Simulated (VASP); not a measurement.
# RbCl (Fm-3m): thermal expansion, part 5 of 5

How fast does RbCl expand on heating, by the quasi-harmonic approximation? The start is a cell from a database of measured crystal structures.

VASP 6.6.1; PBEsol; plane waves and PAW (Rb_sv, Cl).

So far. Step 10 (Static energy at fixed volume, volume scale 0.98): Little changed from the start: no atom moved by 0.005 Å and no cell edge by 0.1 %.

The database entry behind the starting cell differs from later determinations by our own check (about 0.5 % short), so it need not match the best structure at ambient conditions.

## (16) Force constants in the supercell, volume scale 1.08

System of this step: RbCl. The cell holds 54 atoms: 27 Rb and 27 Cl. Cell: a = 14.251 Å, b = 14.251 Å, c = 14.251 Å, α = 60.0°, β = 60.0°, γ = 60.0°. It derives from RbCl, repeated 3×3×3.

INCAR

```
SYSTEM = RbCl
PREC = Accurate
ENCUT = 400
EDIFF = 1E-07
NELM = 100
ISMEAR = 0
SIGMA = 0.05
LREAL = .FALSE.
ALGO = Normal
GGA = PS
NBANDS = 264
LWAVE = .FALSE.
LCHARG = .FALSE.
KPAR = 4
IBRION = 6
NSW = 1
NFREE = 2
POTIM = 0.015
ISIF = 0
ADDGRID = .TRUE.
```

POSCAR

```
RbCl
1.0
    0.0000000000     10.0772302491     10.0772302491
   10.0772302491      0.0000000000     10.0772302491
   10.0772302491     10.0772302491      0.0000000000
Rb Cl
27 27
Direct
    0.0000000000      0.0000000000      0.0000000000
    0.0000000000      0.0000000000      0.3333333333
    0.0000000000      0.0000000000      0.6666666667
    0.0000000000      0.3333333333      0.0000000000
    0.0000000000      0.3333333333      0.3333333333
    0.0000000000      0.3333333333      0.6666666667
    0.0000000000      0.6666666667      0.0000000000
    0.0000000000      0.6666666667      0.3333333333
    0.0000000000      0.6666666667      0.6666666667
    0.3333333333      0.0000000000      0.0000000000
    0.3333333333      0.0000000000      0.3333333333
    0.3333333333      0.0000000000      0.6666666667
    0.3333333333      0.3333333333      0.0000000000
    0.3333333333      0.3333333333      0.3333333333
    0.3333333333      0.3333333333      0.6666666667
    0.3333333333      0.6666666667      0.0000000000
    0.3333333333      0.6666666667      0.3333333333
    0.3333333333      0.6666666667      0.6666666667
    0.6666666667      0.0000000000      0.0000000000
    0.6666666667      0.0000000000      0.3333333333
    0.6666666667      0.0000000000      0.6666666667
    0.6666666667      0.3333333333      0.0000000000
    0.6666666667      0.3333333333      0.3333333333
    0.6666666667      0.3333333333      0.6666666667
    0.6666666667      0.6666666667      0.0000000000
    0.6666666667      0.6666666667      0.3333333333
    0.6666666667      0.6666666667      0.6666666667
    0.1666666667      0.1666666667      0.1666666667
    0.1666666667      0.1666666667      0.5000000000
    0.1666666667      0.1666666667      0.8333333333
    0.1666666667      0.5000000000      0.1666666667
    0.1666666667      0.5000000000      0.5000000000
    0.1666666667      0.5000000000      0.8333333333
    0.1666666667      0.8333333333      0.1666666667
    0.1666666667      0.8333333333      0.5000000000
    0.1666666667      0.8333333333      0.8333333333
    0.5000000000      0.1666666667      0.1666666667
    0.5000000000      0.1666666667      0.5000000000
    0.5000000000      0.1666666667      0.8333333333
    0.5000000000      0.5000000000      0.1666666667
    0.5000000000      0.5000000000      0.5000000000
    0.5000000000      0.5000000000      0.8333333333
    0.5000000000      0.8333333333      0.1666666667
    0.5000000000      0.8333333333      0.5000000000
    0.5000000000      0.8333333333      0.8333333333
    0.8333333333      0.1666666667      0.1666666667
    0.8333333333      0.1666666667      0.5000000000
    0.8333333333      0.1666666667      0.8333333333
    0.8333333333      0.5000000000      0.1666666667
    0.8333333333      0.5000000000      0.5000000000
    0.8333333333      0.5000000000      0.8333333333
    0.8333333333      0.8333333333      0.1666666667
    0.8333333333      0.8333333333      0.5000000000
    0.8333333333      0.8333333333      0.8333333333
```

KPOINTS

```
Automatic mesh
0
Gamma
2 2 2
0 0 0
```

The projector-augmented-wave data sets are Rb_sv and Cl (PBE family, release 64).

On the command line:

```sh
mpirun -np 12 vasp_std
```

What it wrote:

```text
[... set-up lines as in an earlier step ...]
 entering main loop
       N       E                     dE             d eps       ncg     rms          rms(c)
DAV:   1     0.302389182972E+04    0.30239E+04   -0.16186E+05  1584   0.114E+03
DAV:   2     0.143931701329E+03   -0.28800E+04   -0.28005E+04  2052   0.267E+02
DAV:   3    -0.184029713711E+03   -0.32796E+03   -0.32693E+03  1908   0.901E+01
DAV:   4    -0.194007101209E+03   -0.99774E+01   -0.99592E+01  2097   0.171E+01
[...]
DAV:  14    -0.185663994526E+03   -0.22886E-05   -0.11028E-05  1911   0.504E-03    0.452E-03
DAV:  15    -0.185663994063E+03    0.46349E-06   -0.58584E-07  1755   0.108E-03    0.239E-03
DAV:  16    -0.185663993977E+03    0.86035E-07   -0.50229E-07  1470   0.111E-03
   1 F= -.18566399E+03 E0= -.18566399E+03  d E =-.282516E-13
[...]
2 F= -.18566385E+03 E0= -.18566385E+03  d E =-.259264E-13
[...]
3 F= -.18566385E+03 E0= -.18566385E+03  d E =-.270985E-13
[...]
4 F= -.18566386E+03 E0= -.18566386E+03  d E =-.266665E-13
[...]
5 F= -.18566385E+03 E0= -.18566385E+03  d E =-.265498E-13
 Finite differences progress:
  Degree of freedom:   2/  2
  Displacement:        2/  2
  Total:               4/  4
```

Run time: 23 min. Hardware: 12 MPI ranks of Intel Xeon 6975P-C (Granite Rapids), shared host; peak memory 23 GiB.

Parts of OUTCAR (step 16):

```text
 POSITION                                       TOTAL-FORCE (eV/Angst)
 -----------------------------------------------------------------------------------
      0.00000      0.00000      0.00000         0.000124      0.000530      0.000530
      3.35908      3.35908      0.00000        -0.002054     -0.000000      0.000011
      6.71815      6.71815      0.00000         0.000127      0.000527     -0.000527
      3.35908      0.00000      3.35908        -0.002054      0.000011     -0.000000
      6.71815      3.35908      3.35908        -0.003917     -0.000000     -0.000000
     10.07723      6.71815      3.35908         0.000405      0.000634     -0.000000
      6.71815      0.00000      6.71815         0.000127     -0.000527      0.000527
     10.07723      3.35908      6.71815         0.000405     -0.000000      0.000634
     13.43631      6.71815      6.71815        -0.000017     -0.000001     -0.000001
      0.00000      3.35908      3.35908        -0.004438     -0.000000     -0.000000
      3.35908      6.71815      3.35908        -0.002054     -0.000011      0.000000
      6.71815     10.07723      3.35908         0.000409      0.000638     -0.000000
      3.35908      3.35908      6.71815        -0.002054      0.000000     -0.000011
      6.71815      6.71815      6.71815         0.000127      0.000527      0.000527
[...]
-----------------------------------------------------------------------------------
    total drift:                                0.000068      0.000001     -0.000004

  FREE ENERGIE OF THE ION-ELECTRON SYSTEM (eV)
  ---------------------------------------------------
  free  energy   TOTEN  =      -185.6638547540 eV

  energy  without entropy=     -185.6638547540  energy(sigma->0) =     -185.66385475

[... 1 part as in an earlier step ...]

[... 2 further parts left out ...]
[key lines of the parts left out:]
E-fermi :  -1.9068
```

## (17) The series together

Times are for 12 MPI ranks of Intel Xeon 6975P-C (Granite Rapids), shared host. Results by setting:

```csv
no.,volume scale,free energy 300 (meV/atom),zero point energy (meV/atom),highest frequency (cm⁻¹),time,memory (GiB)
1,0.98,-67.98,17.47,155.8,21 min,19
2,1,-70.66,16.83,152.1,28 min,22
3,1.02,-73.32,16.21,148.2,22 min,22
4,1.04,-76.16,15.59,144.7,23 min,22
5,1.06,-78.78,15.04,141.6,23 min,23
6,1.08,-81.33,14.52,138.7,23 min,23
```

The runs together. The vibrational free energy by temperature; values in meV/atom:

```csv
temperature (K),0.98,1,1.02,1.04,1.06,1.08
0,17.5,16.8,16.2,15.6,15.0,14.5
40,16.6,15.9,15.3,14.6,14.0,13.4
80,11.7,10.8,9.93,9.01,8.18,7.37
120,2.77,1.59,0.416,-0.823,-1.96,-3.05
160,-9.27,-10.8,-12.3,-13.8,-15.3,-16.7
200,-23.7,-25.6,-27.4,-29.3,-31.1,-32.8
240,-40.2,-42.4,-44.5,-46.8,-48.9,-51.0
280,-58.4,-60.9,-63.3,-66.0,-68.5,-70.8
320,-77.9,-80.8,-83.6,-86.7,-89.4,-92.2
360,-98.8,-102,-105,-109,-112,-115
400,-121,-124,-128,-132,-135,-138
440,-144,-148,-152,-156,-160,-163
480,-168,-172,-176,-181,-185,-189
520,-193,-197,-202,-207,-211,-215
```

## (18) Thermal expansion

This step: quasi-harmonic approximation, PBEsol, no electronic free energy; plane waves and PAW (VASP 6.6.1).

At each temperature the sum of static and vibrational free energy is fitted against volume; its minimum is the volume at that temperature.

This step runs nothing: it gathers the runs above.

This step gave:

| Quantity | Value |
| --- | --- |
| volume expansion 300 | 144.4 1e-6/K |
| volume 300 | 36.61 Å³/atom |
| bulk modulus 300 | 13.58 GPa |
| heat capacity p 300 | 26.45 J/K/mol of atoms |
| static volume | 35.13 Å³/atom |

Table of volume by temperature:

```csv
temperature (K),volume (Å³/atom)
0,35.4
20,35.4
40,35.5
60,35.5
80,35.6
100,35.7
120,35.7
140,35.8
160,35.9
180,36.0
200,36.1
220,36.2
240,36.3
260,36.4
280,36.5
300,36.6
320,36.7
340,36.8
360,36.9
```

The volume expansion coefficient by temperature:

```csv
temperature (K),volume expansion coefficient (1e-6/K)
40,53.2
60,80.2
80,98.4
100,110
120,117
140,122
160,126
180,130
200,133
220,135
240,138
260,140
280,142
300,144
320,147
340,149
360,150
```

The isothermal bulk modulus by temperature:

```csv
temperature (K),isothermal bulk modulus (GPa)
0,16.1
20,16.1
40,16.0
60,15.8
80,15.7
100,15.5
120,15.3
140,15.1
160,14.9
180,14.7
200,14.5
220,14.3
240,14.2
260,14.0
280,13.8
300,13.6
320,13.4
340,13.2
360,13.0
```

Heat capacity against temperature; values in J/K/mol of atoms:

```csv
temperature (K),Cp,Cv
0,0,0
20,3.89,3.89
40,12.0,11.9
60,17.3,17.2
80,20.3,20.0
100,22.0,21.6
120,23.1,22.6
140,23.9,23.2
160,24.4,23.6
180,24.8,23.9
200,25.2,24.1
220,25.5,24.2
240,25.8,24.4
260,26.0,24.4
280,26.2,24.5
300,26.4,24.6
320,26.7,24.6
340,26.9,24.7
360,27.0,24.7
```

## (19) What came out

```yaml
volume_expansion_at_300_k: 144 1e-6/K
volume_at_300_k: 36.6 Å³/atom
bulk_modulus_at_300_k: 13.6 GPa
heat_capacity_at_constant_pressure_300_k: 26.4 J/K/mol of atoms
```

In words: The volume grows by 144 millionths per kelvin at 300 K, and lies 4.2 % above the static minimum there. The vibrational free energies scatter by 0.06 meV/atom about their fit near 300 K. A fit linear in ln V would give 140 millionths per kelvin and 13.9 GPa at 300 K, which shows how far the choice of fit matters. Phonon-phonon terms beyond the change with volume and the long-range dipole term are left out, and the supercell is small, so the curves are least sure at high temperature.

[Lines on the potential files, build, host, timing and source positions are cut from VASP's logs without a mark.]

[Logs are printed without paths, hosts, clocks, repeated set-up lines and the standing remarks that a program may print on its own settings, such as how far it seeks lower states.]

[Hosts, paths, dates, database ids (printed as entryN), source tags and the programs' standing remarks are cut or masked in the printed files.]

[In band tables of VASP the shares of atoms and orbitals are scaled to a sum of 1 inside the atoms' spheres.]
